In the α phase of zirconium the atoms form hexagonal close-packed layers, bound in all directions by delocalised $s$ and $d$ electrons. The constant $a$ is the spacing of neighbours within a layer, and $c$ is the height of two layers. At ambient pressure $c/a$ is 1.592, somewhat below the 1.63 of packed spheres, so neighbours in adjacent layers are slightly closer than those within one. The largest disagreement here lies within the layers: at 5.34 GPa LDA makes $a$ too short by 0.086 Å, more than the 0.057 Å by which the real crystal shrinks along $a$ on the way from ambient pressure.

The measured cell comes from "Thermal equations of state of the a, b, and v phases of zirconium" (2005, doi:10.1103/PhysRevB.71.184119), where a, b and v stand for α, β and ω. High-purity metal was squeezed in multianvil presses, and the cell was refined from X-ray diffraction.

| quantity, as the paper describes it | measured | unit | conditions | method | source |
| --- | --- | --- | --- | --- | --- |
| a of hcp cell under pressure | 3.176 ± 0.001 | Å | 298 K, 5.34 GPa | synchrotron energy-dispersive XRD | this paper |
| c of hcp cell under pressure | 5.061 ± 0.003 | Å | 298 K, 5.34 GPa | synchrotron energy-dispersive XRD | this paper |

The errors are those of the refinement alone. Pressure was read from the lattice of NaCl, to within 0.2 GPa.

Three functionals were run in VASP 6.6.1. LDA was expected to bind too tightly, PBE to lengthen bonds through its gradient terms, and PBEsol, built for the lattices of solids, to fall between. Each needs only a few minutes of CPU time for this two-atom cell.

| quantity | unit | measured | PBEsol: value, miss | PBE: value, miss | LDA: value, miss |
| --- | --- | --- | --- | --- | --- |
| a at 5.34 GPa | Å | 3.176 ± 0.001 | 3.128, −0.048 (−1.5 %) | 3.172, −0.004 (−0.1 %) | 3.090, −0.086 (−2.7 %) |
| c at 5.34 GPa | Å | 5.061 ± 0.003 | 5.048, −0.013 (−0.3 %) | 5.094, +0.033 (+0.6 %) | 5.030, −0.031 (−0.6 %) |

The settings come first. In the PBEsol run below, `PSTRESS = 53.4` sets the target in kilobar, and `ISIF = 3` frees the cell and the atoms.

The input:

```
=== INCAR ===
SYSTEM = Zr
  ALGO = Normal
  EDIFF = 1E-7
  EDIFFG = -0.005
  ENCUT = 600
  GGA = PS
  IBRION = 2
  ISIF = 3
  ISMEAR = 1
  LASPH = .TRUE.
  LCHARG = .FALSE.
  LREAL = .FALSE.
  LWAVE = .FALSE.
  NELM = 80
  NSW = 90
  PREC = Accurate
  PSTRESS = 53.4
  SIGMA = 0.1
=== KPOINTS ===
k-points
0
G
  15 15 7
  0 0 0
=== POSCAR ===
Zr
1.0
    3.1281902433      0.0000000000      0.0000000000
   -1.5640951217      2.7090922186      0.0000000000
    0.0000000000      0.0000000000      5.0487413469
  Zr
     2
Direct
     0.3333333332999970    0.6666666667000030    0.2500000000000000
     0.6666666667000030    0.3333333332999970    0.7500000000000000
=== PAW datasets ===
Zr_sv (PBE set)
[the cell comes from an earlier relaxation]
```

Command:

```
mpirun -np 1 vasp_std > vasp.out
```

Printed output ([...] marks what is left out):

```
--- OSZICAR ---
   1 F= -.16702628E+02 E0= -.16702999E+02  d E =-.167026E+02
   2 F= -.16702627E+02 E0= -.16702998E+02  d E =0.893574E-06
   3 F= -.16702630E+02 E0= -.16703000E+02  d E =-.139815E-05
--- OUTCAR ---
 The point group associated with its full space group is D_6h.
 Subroutine INISYM returns: Found 24 space group operations
 Found    108 irreducible k-points:
   k-points           NKPTS =    108   k-points in BZ     NKDIM =    108   number of bands    NBANDS=     16
[...]
  in kB       53.3649462     53.3649462     53.4749346     -0.0000000      0.0000000      0.0000000
  external PRESSURE =       0.0016090 kB  Pullay stress =      53.4000000 kB
[...]
 VOLUME and BASIS-vectors are now :
  energy-cutoff  :      600.00
  volume of cell :       42.77
      direct lattice vectors                 reciprocal lattice vectors
     3.127847226 -0.000000000  0.000000000     0.319708709  0.184583909  0.000000000
    -1.563923613  2.708795157  0.000000000     0.000000000  0.369167819  0.000000000
     0.000000000  0.000000000  5.048307506    -0.000000000 -0.000000000  0.198086190
[...]
 POSITION                                       TOTAL-FORCE (eV/Angst)
     -0.00000      1.80586      1.26208         0.000000     -0.000000      0.000000
      1.56392      0.90293      3.78623        -0.000000      0.000000      0.000000
[...]
  FREE ENERGIE OF THE ION-ELECTRON SYSTEM (eV)
  free  energy   TOTEN  =       -18.1282313566 eV
  energy  without entropy=      -18.1293432933  energy(sigma->0) =      -18.12860200
[...]
  enthalpy is  TOTEN    =       -16.7026297612 eV   P V=        1.4256015954
[...]
 reached required accuracy - stopping structural energy minimisation
[...]
```

Time: 1.8 min of wall time (1.8 min of CPU time) on 1 MPI rank of AMD EPYC 9R45 (Zen 5), shared host; peak memory 0.2 GiB.

The line `external PRESSURE` gives what remains beyond the target, here 0.0016 kB, and the lattice constants are read from the vectors beneath it. This run restarted from an already relaxed cell, and $c$ moved only from 5.0487 to 5.0483 Å, so incomplete relaxation can't explain a miss of hundredths of an ångström. The PBE relaxation uses the same cutoff, mesh and smearing, but starts from a deposited ambient cell.

The input, as changes against the previous one (- removed, + added):

```diff
-INCAR: EDIFF = 1E-7
-INCAR: EDIFFG = -0.005
+INCAR: EDIFF = 1E-6
+INCAR: EDIFFG = -0.01
-INCAR: GGA = PS
+INCAR: GGA = PE
-POSCAR: 3.12819 0.00000 0.00000
-POSCAR: -1.56410 2.70909 0.00000
-POSCAR: 0.00000 0.00000 5.04874
+POSCAR: 3.23200 0.00000 0.00000
+POSCAR: -1.61600 2.79899 0.00000
+POSCAR: 0.00000 0.00000 5.14700
-PAW: [the cell comes from an earlier relaxation]
```

Command:

```
mpirun -np 1 vasp_std > vasp.out
```

What it prints ([...] marks what is left out):

```
--- OSZICAR ---
   1 F= -.15490345E+02 E0= -.15490524E+02  d E =-.154903E+02
   2 F= -.15472321E+02 E0= -.15472694E+02  d E =0.180244E-01
   3 F= -.15524226E+02 E0= -.15524543E+02  d E =-.338813E-01
   4 F= -.15524232E+02 E0= -.15524552E+02  d E =-.338869E-01
   5 F= -.15524667E+02 E0= -.15524980E+02  d E =-.435542E-03
   6 F= -.15524722E+02 E0= -.15525026E+02  d E =-.489744E-03
--- OUTCAR ---
 The point group associated with its full space group is D_6h.
 Subroutine INISYM returns: Found 24 space group operations
 Found    108 irreducible k-points:
   k-points           NKPTS =    108   k-points in BZ     NKDIM =    108   number of bands    NBANDS=     16
[...]
  in kB       53.6790030     53.6790030     53.7911397      0.0000000      0.0000000      0.0000000
  external PRESSURE =       0.3163819 kB  Pullay stress =      53.4000000 kB
[...]
 VOLUME and BASIS-vectors are now :
  energy-cutoff  :      600.00
  volume of cell :       44.39
      direct lattice vectors                 reciprocal lattice vectors
     3.172179997  0.000000000 -0.000000000     0.315240623  0.182004259 -0.000000000
    -1.586089998  2.747188463  0.000000000    -0.000000000  0.364008518 -0.000000000
     0.000000000  0.000000000  5.093892510     0.000000000 -0.000000000  0.196313526
[...]
 POSITION                                       TOTAL-FORCE (eV/Angst)
     -0.00000      1.83146      1.27347         0.000000      0.000000      0.000000
      1.58609      0.91573      3.82042        -0.000000     -0.000000      0.000000
[...]
  FREE ENERGIE OF THE ION-ELECTRON SYSTEM (eV)
  free  energy   TOTEN  =       -17.0042617338 eV
  energy  without entropy=      -17.0051744233  energy(sigma->0) =      -17.00456596
[...]
  enthalpy is  TOTEN    =       -15.5247216789 eV   P V=        1.4795400549
[...]
 reached required accuracy - stopping structural energy minimisation
[...]
```

The run used 3.2 min of wall time (3.2 min of CPU time) on 1 MPI rank of Intel Xeon 6975P-C (Granite Rapids), shared host; peak memory 0.23 GiB.

It ends 0.32 kB from its target, which is harmless here, and a tighter relaxation followed. Since mesh and smearing are shared, they can hardly account for the 0.082 Å between LDA and PBE in $a$. The frozen cores are not all matched to the functional: LDA has its own dataset, but PBEsol uses the one made with PBE. As the outermost core shell is treated as valence here, that should matter little.

The model is next. The nuclei are static, and the target pressure leaves out zero-point and thermal pressure, so the computed cells should be somewhat too small. The paper's fitted thermal expansion, extended below room temperature, puts the thermal part at roughly 0.2 % in length. The fit has large errors, but pressure reduces the expansion further, and for so heavy an atom the zero-point part should be small too. That is about 0.006 Å in $a$: the right sign for LDA and PBEsol, but far too little. Spin-orbit coupling is also absent, and in a 4d metal it should matter less still.

The functional remains, and the cells at zero pressure point to it as well. There PBEsol's volume is already 3.5 % too small, against 3.2 % at 5.34 GPa; PBE's is 0.4 % too large at both. The compression in volume is therefore described well, and the error in volume is inherited from the uncompressed crystal. For LDA, 5.9 % too small in volume under pressure, a relaxation at zero pressure would test the same point.

Overbinding also explains part of why $a$ suffers more than $c$. Under pressure the computed $c/a$ rises, by about 0.007 to 1.606 in PBE and by about 0.009 to 1.614 in PBEsol. A functional that binds too tightly acts somewhat like extra pressure. But LDA, with the smallest cell, reaches 1.628, and that rise over PBE is about twice what its smaller volume alone would bring. The functionals must therefore also differ in how they balance the two axes.

PBE's error has another pattern: $a$ is nearly exact, but $c$ is 0.033 Å too long, and thermal expansion would widen that gap. Here the measured point itself needs a look. Between 4.31 and 5.34 GPa the measured $a$ falls by only 0.003 Å and $c$ by 0.025 Å, whereas PBE's average compression would give about 0.012 and 0.014 Å. The cell at 4.93 GPa is almost identical to the one at 5.34 GPa. An error of 0.2 GPa shifts either length by no more than about 0.003 Å, and would shift both the same way.

The paper states that its α data were taken on cooling, to minimise stress built up in cold compression. Some non-hydrostatic stress may nevertheless have remained at 298 K. The point also lies beyond the equilibrium boundary with the ω phase, about 3.5 GPa at this temperature, and close to the observed transition near 5.5 GPa. Either circumstance might have distorted the cell, but this is conjecture. The two PBE cells allow a check: interpolated to 4.31 GPa, PBE's $c$ is only about 0.02 Å too long, so the miss grows just where the measured cell behaves oddly.

Part of the excess is not the point's doing, since PBE's $c$ is 0.022 Å too long at zero pressure as well. PBEsol's close $c$ deserves equal caution: its shortfall is 0.032 Å at zero pressure and only 0.013 Å here, because the measured $c$ drops faster than the computed one. One further planned calculation, a single level at one pressure, did not finish in time.

LDA and PBEsol make $a$ too short by 2.7 % and 1.5 %, and neither temperature nor the pressure scale can remove that. The likely cause is that they bind zirconium too tightly, which the cell at zero pressure supports for PBEsol and which is inferred for LDA. PBE comes within about 0.1 % in $a$ and 0.6 % in $c$. About two thirds of the latter miss is there at zero pressure already; whether the rest comes from the functional or the measured point is still open.

Results with r2SCAN are not shown here.
